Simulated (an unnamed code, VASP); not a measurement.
## CaF2 (Fluorite) in two plane-wave programs

Aim: how closely do two programs agree when they are given the same cell, functional and k mesh? The cell comes out of the VASP series on this material, whose earlier steps may have relaxed, scaled or displaced it; both programs get it as it stands.

Calculated with the unnamed code; plane waves, with VASP 6.6.1 beside it; band structure at LDA, dielectric response at LDA and single point at LDA.

### 1. Set-up

It takes space group Fm-3m (No. 225, cubic). The conventional cell has a = 5.338 Å, b = 5.338 Å, c = 5.338 Å, α = 90.00°, β = 90.00°, γ = 90.00°. Nearest to Ca lie 8 F at 2.31 Å. Nearest to F lie 4 Ca at 2.31 Å. Farther neighbours and most contacts between anions are not listed.

### 2. VASP: band structure, LDA

Levels along a path test the potential and the projectors away from the mesh points.

Lines of VASP's logs that name or quote its potential files are left out.

Input file INCAR:

```
SYSTEM = CaF2
PREC = Accurate
ENCUT = 520
EDIFF = 1E-06
NELM = 100
ISMEAR = 0
SIGMA = 0.05
LREAL = .FALSE.
ALGO = Normal
GGA = CA
NBANDS = 25
LORBIT = 11
LWAVE = .FALSE.
LCHARG = .FALSE.
KPAR = 2
```

Input file POSCAR:

```
CaF2
1.0
    0.0000000000      2.6688816037      2.6688816037
    2.6688816037      0.0000000000      2.6688816037
    2.6688816037      2.6688816037      0.0000000000
Ca F
1 2
Direct
    0.0000000000      0.0000000000      0.0000000000
    0.2500000000      0.2500000000      0.2500000000
    0.7500000000      0.7500000000      0.7500000000
```

Input file KPOINTS:

```
Automatic mesh
0
Gamma
7 7 7
0 0 0
```

Input file KPOINTS_OPT:

```
Line mode
16
Line-mode
Reciprocal
  0.00000000   0.00000000   0.00000000 GAMMA
  0.50000000   0.00000000   0.50000000 X

  0.50000000   0.00000000   0.50000000 X
  0.50000000   0.25000000   0.75000000 W

  0.50000000   0.25000000   0.75000000 W
  0.37500000   0.37500000   0.75000000 K

  0.37500000   0.37500000   0.75000000 K
  0.00000000   0.00000000   0.00000000 GAMMA

  0.00000000   0.00000000   0.00000000 GAMMA
  0.50000000   0.50000000   0.50000000 L

  0.50000000   0.50000000   0.50000000 L
  0.62500000   0.25000000   0.62500000 U

  0.62500000   0.25000000   0.62500000 U
  0.50000000   0.25000000   0.75000000 W

  0.50000000   0.25000000   0.75000000 W
  0.50000000   0.50000000   0.50000000 L

  0.50000000   0.50000000   0.50000000 L
  0.37500000   0.37500000   0.75000000 K

  0.62500000   0.25000000   0.62500000 U
  0.50000000   0.00000000   0.50000000 X
```

Potentials, in the order of the species: Ca_sv and F (LDA family, release 64).

Started as:

```
> mpirun -np 2 vasp_std
```

Numbers of over 12 decimals in the logs are rounded to 6 here.

What it wrote:

```text
[banner, memory and clock lines left out]
running    2 mpi-ranks, on    1 nodes
 distrk:  each k-point on    1 cores,    2 groups
 distr:  one band on    1 cores,    1 groups

 POSCAR found type information on POSCAR CaF
 POSCAR found :  2 types and       3 ions
 LDA part: xc-table for (Slater(with rela. corr.)+CA(PZ))
 , standard interpolation
 POSCAR, INCAR and KPOINTS ok, starting setup
 FFT: planning ... GRIDC
 FFT: planning ... GRID_SOFT
 FFT: planning ... GRID
 WAVECAR not read
 entering main loop
       N       E                     dE             d eps       ncg     rms          rms(c)
DAV:   1     0.193120538648E+03    0.19312E+03   -0.12971E+04  1000   0.984E+02
DAV:   2    -0.114272919706E+02   -0.20455E+03   -0.19656E+03  1138   0.289E+02
DAV:   3    -0.200822977715E+02   -0.86550E+01   -0.85896E+01  1214   0.599E+01
DAV:   4    -0.202845193120E+02   -0.20222E+00   -0.20208E+00  1241   0.807E+00
DAV:   5    -0.202873656764E+02   -0.28464E-02   -0.28459E-02  1200   0.904E-01    0.770E+00
DAV:   6    -0.190717097437E+02    0.12157E+01   -0.31308E+00  1066   0.118E+01    0.292E+00
DAV:   7    -0.190282521723E+02    0.43458E-01   -0.11178E-01  1167   0.268E+00    0.169E+00
DAV:   8    -0.190072799019E+02    0.20972E-01   -0.34544E-02  1219   0.159E+00    0.261E-01
DAV:   9    -0.190069882017E+02    0.29170E-03   -0.30068E-03  1161   0.429E-01    0.910E-02
DAV:  10    -0.190072404500E+02   -0.25225E-03   -0.37852E-04  1086   0.143E-01    0.200E-02
DAV:  11    -0.190072363361E+02    0.41139E-05   -0.42852E-05  1246   0.466E-02    0.922E-03
DAV:  12    -0.190072351317E+02    0.12045E-05   -0.51519E-06  1243   0.232E-02    0.251E-03
DAV:  13    -0.190072351327E+02   -0.99408E-09   -0.52245E-07   717   0.659E-03
   1 F= -.19007235E+02 E0= -.19007235E+02  d E =-.736324E-31
 Start KPOINTS_OPT (optional k-point list driver)
k-point batch [1-20\160]
       N       E                     dE             ncg
DAV:   1    -0.142437894544E+04   -0.12938E+05     1000
DAV:   2    -0.550616695273E+04   -0.40818E+04     1150
DAV:   3    -0.568402071877E+04   -0.17785E+03     1214
DAV:   4    -0.568732529377E+04   -0.33046E+01     1114
DAV:   5    -0.568738123438E+04   -0.55941E-01     1215
DAV:   6    -0.568738256316E+04   -0.13288E-02     1103
DAV:   7    -0.568738259549E+04   -0.32327E-04     1156
DAV:   8    -0.568738259629E+04   -0.79803E-06      831
[...]
k-point batch [141-160\160]
       N       E                     dE             ncg
DAV:   1    -0.146844870373E+04   -0.19785E+05     1000
DAV:   2    -0.550114092731E+04   -0.40327E+04     1190
DAV:   3    -0.567737467021E+04   -0.17623E+03     1203
DAV:   4    -0.568046696687E+04   -0.30923E+01     1047
DAV:   5    -0.568052208587E+04   -0.55119E-01     1136
DAV:   6    -0.568052333127E+04   -0.12454E-02     1067
DAV:   7    -0.568052336187E+04   -0.30599E-04     1154
DAV:   8    -0.568052336255E+04   -0.67662E-06      714
```

Parts of OUTCAR (step 2):

```text
ion  position               nearest neighbor table
   1  0.000  0.000  0.000-   3 2.31   3 2.31   3 2.31   2 2.31   3 2.31   2 2.31   2 2.31   2 2.31

  LATTYP: Found a face centered cubic cell.
 ALAT       =     5.3377632074

 Subroutine GETGRP returns: Found 48 space group operations
 (whereof 48 operations were pure point group operations)

The static configuration has the point symmetry O_h .

 Found     20 irreducible k-points:

   k-points           NKPTS =     20   k-points in BZ     NKDIM =     20   number of bands    NBANDS=     25

   dimension x,y,z NGX =    28 NGY =   28 NGZ =   28
   dimension x,y,z NGXF=    56 NGYF=   56 NGZF=   56

   ENCUT  =  520.0 eV  38.22 Ry    6.18 a.u.   7.02  7.02  7.02*2*pi/ulx,y,z

   NELECT =      24.0000    total number of electrons

 k-points in reciprocal lattice and weights: Automatic mesh
   0.00000000  0.00000000  0.00000000       0.003
   0.14285714  0.00000000  0.00000000       0.023
   0.28571429  0.00000000  0.00000000       0.023
   0.42857143  0.00000000  0.00000000       0.023
   0.14285714  0.14285714  0.00000000       0.017
   0.28571429  0.14285714  0.00000000       0.070
   0.42857143  0.14285714  0.00000000       0.070
  -0.42857143  0.14285714  0.00000000       0.070
  -0.28571429  0.14285714  0.00000000       0.070
[...]
-0.42857143  0.42857143  0.14285714       0.070
  -0.28571429  0.42857143  0.14285714       0.070

 average (electrostatic) potential at core
       1 -44.9626       2 -76.5063       3 -76.5063

 E-fermi :  -0.6001

 k-point     1 :       0.0000    0.0000    0.0000
  band No.  band energies     occupation
    ...
      8      -3.3710      2.00000
      9      -3.3710      2.00000
     10      -1.2393      2.00000
     11      -1.2393      2.00000
     12      -1.2393      2.00000
     13       6.3471      0.00000
     14       8.3138      0.00000
     15       8.3138      0.00000
     16      10.7788      0.00000
     17      10.7788      0.00000
    ...

 k-point     2 :       0.1429    0.0000    0.0000
  band No.  band energies     occupation
    ...
      8      -3.2658      2.00000
      9      -3.1698      2.00000
     10      -1.4994      2.00000
     11      -1.3439      2.00000
     12      -1.3439      2.00000
     13       6.8805      0.00000
     14       8.3670      0.00000
     15       8.3670      0.00000
     16      10.5635      0.00000
     17      10.7143      0.00000
    ...

 k-point     3 :       0.2857    0.0000    0.0000
  band No.  band energies     occupation
    ...
      8      -3.0065      2.00000
      9      -2.7318      2.00000
     10      -1.9881      2.00000
     11      -1.5903      2.00000
     12      -1.5903      2.00000
     13       7.9571      0.00000
     14       8.4809      0.00000
     15       8.4809      0.00000
     16      10.2673      0.00000
     17      10.5720      0.00000
    ...

  Total       -0.0094675     -0.0094675     -0.0094675     -0.0000000     -0.0000000      0.0000000
  in kB       -0.3989585     -0.3989585     -0.3989585     -0.0000000     -0.0000000      0.0000000
  external PRESSURE =      -0.3989585 kB  Pullay stress =       0.0000000 kB

  energy-cutoff  :      520.00
  volume of cell :       38.02
      direct lattice vectors                 reciprocal lattice vectors
     0.000000000  2.668881604  2.668881604    -0.187344391  0.187344391  0.187344391
     2.668881604  0.000000000  2.668881604     0.187344391 -0.187344391  0.187344391
     2.668881604  2.668881604  0.000000000     0.187344391  0.187344391 -0.187344391

 POSITION                                       TOTAL-FORCE (eV/Angst)
 -----------------------------------------------------------------------------------
      0.00000      0.00000      0.00000        -0.000000     -0.000000      0.000000
      1.33444      1.33444      1.33444        -0.000000     -0.000000     -0.000000
      4.00332      4.00332      4.00332         0.000000      0.000000      0.000000
 -----------------------------------------------------------------------------------
    total drift:                                0.000000      0.000000      0.000000

  FREE ENERGIE OF THE ION-ELECTRON SYSTEM (eV)
  ---------------------------------------------------
  free  energy   TOTEN  =       -19.0072351327 eV

  energy  without entropy=      -19.0072351327  energy(sigma->0) =      -19.00723513

 total charge
# of ion       s       p       d       tot
------------------------------------------
    1        2.026   5.873   0.258   8.157
    2        1.725   4.376   0.000   6.101
    3        1.725   4.376   0.000   6.101
--------------------------------------------------
tot          5.477  14.625   0.258  20.360

[... 3 further parts left out ...]
```

The run ends at a pressure of -0.04 GPa.

### 3. The unnamed code: band structure, LDA

The unnamed code runs on its default PAW (the set named soft_2) files.

The same cell, functional (in two slightly different forms), mesh and smearing now go to the unnamed code, which takes its cutoff from its data sets.

Input file input.yaml:

```yaml
crystal:
  lattice:
    - [0.0, 2.6688816037, 2.6688816037]
    - [2.6688816037, 0.0, 2.6688816037]
    - [2.6688816037, 2.6688816037, 0.0]
  atoms:
    - { symbol: Ca, position: [0.0, 0.0, 0.0] }
    - { symbol: F, position: [0.25, 0.25, 0.25] }
    - { symbol: F, position: [0.75, 0.75, 0.75] }
hamiltonian:
  xc: lda
  pseudopotentials: { kind: paw }
kpoints:
  mp_grid: { grid: [7, 7, 7] }
  band_path:
    path:
      - [0.0, 0.0, 0.0]
      - [0.16667, 0.0, 0.16667]
      - [0.33333, 0.0, 0.33333]
      - [0.5, 0.0, 0.5]
      - [0.5, 0.08333, 0.58333]
      - [0.5, 0.18333, 0.68333]
      - [0.5, 0.25, 0.75]
      - [0.45, 0.3, 0.75]
      - [0.40833, 0.34167, 0.75]
      - [0.35, 0.35, 0.7]
      - [0.225, 0.225, 0.45]
      - [0.075, 0.075, 0.15]
      - [0.03333, 0.03333, 0.03333]
      - [0.23333, 0.23333, 0.23333]
      - [0.4, 0.4, 0.4]
      - [0.51667, 0.46667, 0.51667]
      - [0.55833, 0.38333, 0.55833]
      - [0.60833, 0.28333, 0.60833]
      - [0.60833, 0.25, 0.64167]
      - [0.55833, 0.25, 0.69167]
      - [0.51667, 0.25, 0.73333]
      - [0.5, 0.3, 0.7]
      - [0.5, 0.38333, 0.61667]
      - [0.5, 0.48333, 0.51667]
      - [0.475, 0.475, 0.55]
      - [0.425, 0.425, 0.65]
      - [0.38333, 0.38333, 0.73333]
      - [0.59167, 0.18333, 0.59167]
      - [0.55, 0.1, 0.55]
      - [0.5, 0.0, 0.5]
    npoints: 1
scf:
  occupations: { method: gaussian, width: 0.05 }
  n_extra_bands: 7
output:
  forces: true
  stress: true
  eigenvalues: true
  write_density: true
  write_potential: true
  elf: true
  volumetric_format: npy
```

Started as:

```
> dft run input.yaml --threads 2 --pin off --max-ram 4608MiB --backend cpu --events-out ev --progress --plain --runs-dir out
```

What it wrote:

```text
scf.n_extra_bands = 7 over 12 filled bands (N_el = 24.0): the run solves 19 bands
Engine: dft, x86_64-unknown-linux-gnu
Pseudopotentials: kind: paw
Pseudopotential: Ca, paw, valence charge 10, recommended cutoff 420 eV (normal), Ca.paw
Pseudopotential: F, paw, valence charge 7, recommended cutoff 420 eV (normal), F.paw
Functional definition: SPW92
  exchange = slater_x
  correlation = pw_c
Crystal: 3 atoms, lattice volume = 38.021 Å³
Basis set: ecut = 420 eV, 725 PW (Γ)
Bands: 19, of which v1, the nominal top of the filled ones, is band 12 counted from 1 (11 counted from 0)
Symmetry: 48 space group operations
Space group: Fm-3m (ITA 225), of the structure as read, at distance tolerance 3.4e-5 Å
k-points: 20 of 343
Non-local potential: Ca, projectors of the file, l = 0: 3, l = 1: 2, l = 2: 2
Non-local potential: F, projectors of the file, l = 0: 2, l = 1: 2, l = 2: 1
PAW form: soft (Blöchl's): semilocal exchange-correlation on the pseudo side does not see the compensation charge
PAW frozen core: Ca, regenerated for the run's functional, and the local potential with it (the file was generated under x = pbe(κ = 0.804, μ = 0.219515), c = pbe(β = 0.066725))
PAW frozen core: F, regenerated for the run's functional, and the local potential with it (the file was generated under x = pbe(κ = 0.804, μ = 0.219515), c = pbe(β = 0.066725))
PAW one-centre angular grid: Ca, 110 points (default); XC on 64 Gauss nodes
PAW one-centre angular grid: F, 110 points (default); XC on 64 Gauss nodes
Initial density: superposition of atomic densities (neutral atoms: chi_scale 0, normalization atom), corrected by the library's trained network
Initial wavefunctions: pseudopotential atomic-orbital guess
Functional: x = slater, c = lda
SCF iter   1: F=—  HF=-3366.688165 eV  |F-HF|=—  |Δ(HF+E_count)|=         —  Δρ=1.97e-2  dr2=1.05e-1  ethr=1.77e-3  ⟨swp⟩=7.8  Hψ=2469  notcnv=0  defer=1
preconditioner: auto → none  [insulator: Δε(μ)=7.101 eV  Ē_g=19.758 eV  σ=0.050 eV  W_gap=1.00  n_scr=14 (ndim 8)  ℏωp=28.2 eV  f_vac=0.104  D(μ)=0.00/eV (n_scr^D=0)  ε∞_Penn≈3.0]
SCF iter   2: F=—  HF=-3366.662004 eV  |F-HF|=—  |Δ(HF+E_count)|=   2.62e-2  Δρ=1.04e-2  dr2=1.97e-2  ethr=4.37e-4  ⟨swp⟩=2.0  Hψ=848  notcnv=0  defer=23
SCF iter   3: F=—  HF=-3366.655629 eV  |F-HF|=—  |Δ(HF+E_count)|=   6.37e-3  Δρ=2.04e-3  dr2=7.90e-4  ethr=8.22e-5  ⟨swp⟩=2.0  Hψ=615  notcnv=0  defer=23
SCF iter   4: F=—  HF=-3366.655384 eV  |F-HF|=—  |Δ(HF+E_count)|=   2.45e-4  Δρ=4.62e-4  dr2=2.19e-5  ethr=3.29e-6  ⟨swp⟩=2.0  Hψ=572  notcnv=0  defer=23
SCF iter   5: F=—  HF=-3366.655380 eV  |F-HF|=—  |Δ(HF+E_count)|=   4.33e-6  Δρ=3.24e-5  dr2=1.62e-7  ethr=9.11e-8  ⟨swp⟩=2.0  Hψ=583  notcnv=0  defer=23
SCF iter   6: F=-3366.655380 eV  HF=-3366.655380 eV  |F-HF|=3.11e-9  |Δ(HF+E_count)|=   1.45e-8  Δρ=3.71e-6  dr2=3.79e-9  ethr=4.17e-10  ⟨swp⟩=11.7  Hψ=2242  notcnv=0
SCF 1 converged in 6 iterations: F = -3366.655380 eV  dr2 = 3.79e-9
  greatest PAW one-centre occupation: 0.996 electrons in one spin orbital (limit 2), on the Ca atom at site 0 (counted from 0), in its partial waves of l = 0
NSCF: frozen V_eff on 30 k-points
SCF converged after 6 iterations
Free energy (F): -3366.655380 eV
Harris-Foulkes:  -3366.655380 eV  (|F-HF|=3.11e-9)
Internal energy: -3366.655380 eV  (E = F + TS)
E sigma→0 (E₀):  -3366.655380 eV
Fermi energy:    7.237802 eV
--- Per-component energies (eV) ---
  E_band       = -175.645156
  E_kinetic    = 691.563738
  E_local      = -1730.999455  (includes V_loc(G=0)·N_el)
  E_nonlocal   = 218.396169
  E_hartree    = 610.299080
  E_xc         = -293.423083
  E_vxc        = -374.855535  (∫ρ·V_xc dr)
  E_paw        = -1191.597930  (= ΣΔE_a)
  E_vpaw       = -200.350497  (= ΣTr[D̂ρ^β])
  E_aug_tail   = 0.004064  (compensation charges beyond the density's cutoff)
  E_ewald      = -1671.407632
  E_core_change = 0.509669  (= ΣΔE_core)
  E_smearing   = -0.000000  (= −TS)
  E_closure    = -0.000000  (closes the sum)
  Σ components = -3366.655380   (vs F -3366.655380, Δ=0.00e0)
--- Forces (eV/Å), atoms counted from 1 ---
  atom   1  Ca    -0.00000000     0.00000000     0.00000000
  atom   2  F      0.00000000     0.00000000     0.00000000
  atom   3  F      0.00000000    -0.00000000    -0.00000000
  max |Σ_I F_I| component: 1.16e-17 eV/Å
--- Stress (GPa, compression-positive) ---
       -0.666463       0.000000      -0.000000
        0.000000      -0.666463      -0.000000
        0.000000       0.000000      -0.666463
  P = ⅓ Tr σ = -0.6665 GPa (-6.665 kbar)
--- Band table (eV; the first three rows and the last of 20) ---
  k-point 0: bands = [... 8 lower, 1.1944, 3.3146, 3.3146, 3.3146, 10.9248, 12.8844, 12.8844, 15.3337, ... 3 higher]
  k-point 1: bands = [... 8 lower, 1.3929, 3.0561, 3.2100, 3.2100, 11.4572, 12.9369, 12.9369, 15.1204, ... 3 higher]
  k-point 2: bands = [... 8 lower, 1.8261, 2.5690, 2.9637, 2.9637, 12.5316, 13.0494, 13.0494, 14.8268, ... 3 higher]
  k-point 19: bands = [... 8 lower, 2.2761, 2.5775, 3.2180, 3.4392, 12.0169, 13.5510, 13.7657, 14.0465, ... 3 higher]
```

The job ended after 0.8 s (2 threads of AMD EPYC 7B13 (Zen 3), shared host; peak memory 0.33 GiB).

### 4. Differences

Known differences besides the PAW data sets themselves: the two LDA forms differ slightly; the cutoff is 420 eV in the unnamed code and 520 eV in VASP; the unnamed code makes its cores anew for this functional, VASP keeps those of its LDA data sets. Total energies have different zeros and are not compared.

The two programs side by side:

```csv
quantity,unnamed code,VASP,difference
pressure (GPa),-0.67,-0.04,-0.63
gap over the path points (eV),7.340,7.314,+0.026
```

Levels at points of the path, from each program's valence-band top (eV; 4 filled, then empty):

| k (reciprocal lattice) | unnamed code | VASP |
| --- | --- | --- |
| 0.000 0.000 0.000 | -2.39 -0.27 -0.27 -0.27 7.34 9.30 9.30 | -2.40 -0.27 -0.27 -0.27 7.31 9.28 9.28 |
| 0.167 0.000 0.167 | -1.86 -1.10 -0.25 -0.25 8.26 9.24 9.54 | -1.88 -1.10 -0.26 -0.26 8.23 9.22 9.52 |
| 0.333 0.000 0.333 | -1.98 -0.69 -0.32 -0.32 8.40 10.08 10.44 | -1.99 -0.69 -0.32 -0.32 8.38 10.07 10.42 |
| 0.500 0.000 0.500 | -1.77 -0.41 -0.41 0.00 8.06 9.84 10.39 | -1.77 -0.42 -0.42 0.00 8.04 9.82 10.38 |
| 0.500 0.083 0.583 | -1.69 -0.52 -0.40 -0.02 8.14 9.89 10.30 | -1.69 -0.52 -0.40 -0.02 8.12 9.87 10.29 |
| 0.500 0.183 0.683 | -1.40 -0.85 -0.34 -0.08 8.35 10.07 10.07 | -1.41 -0.86 -0.35 -0.08 8.33 10.05 10.05 |
| 0.500 0.250 0.750 | -1.14 -1.14 -0.32 -0.10 8.42 9.99 10.28 | -1.14 -1.14 -0.33 -0.10 8.40 9.97 10.26 |
| 0.450 0.300 0.750 | -1.35 -0.93 -0.35 -0.11 8.39 10.01 10.13 | -1.36 -0.94 -0.36 -0.11 8.38 10.00 10.11 |
| 0.408 0.342 0.750 | -1.54 -0.79 -0.43 -0.11 8.36 10.05 10.06 | -1.54 -0.80 -0.44 -0.11 8.34 10.03 10.05 |
| 0.350 0.350 0.700 | -1.56 -0.86 -0.52 -0.15 8.43 9.96 10.12 | -1.56 -0.87 -0.53 -0.15 8.41 9.95 10.11 |

Among the levels compared (up to four filled and three empty ones at each point), filled levels agree within 14 meV and empty ones within 26 meV. The unnamed code's pressure holds a Pulay correction of 0.88 GPa; VASP's holds none.

[end of part 1 of 2]

[Lines on the potential files, build, host, timing and source positions are cut from VASP's logs without a mark.]

[Logs are printed without paths, hosts, clocks, repeated set-up lines and the standing remarks that a program may print on its own settings, such as how far it seeks lower states.]

[Hosts, paths, dates, database ids (printed as entryN), source tags and the programs' standing remarks are cut or masked in the printed files.]
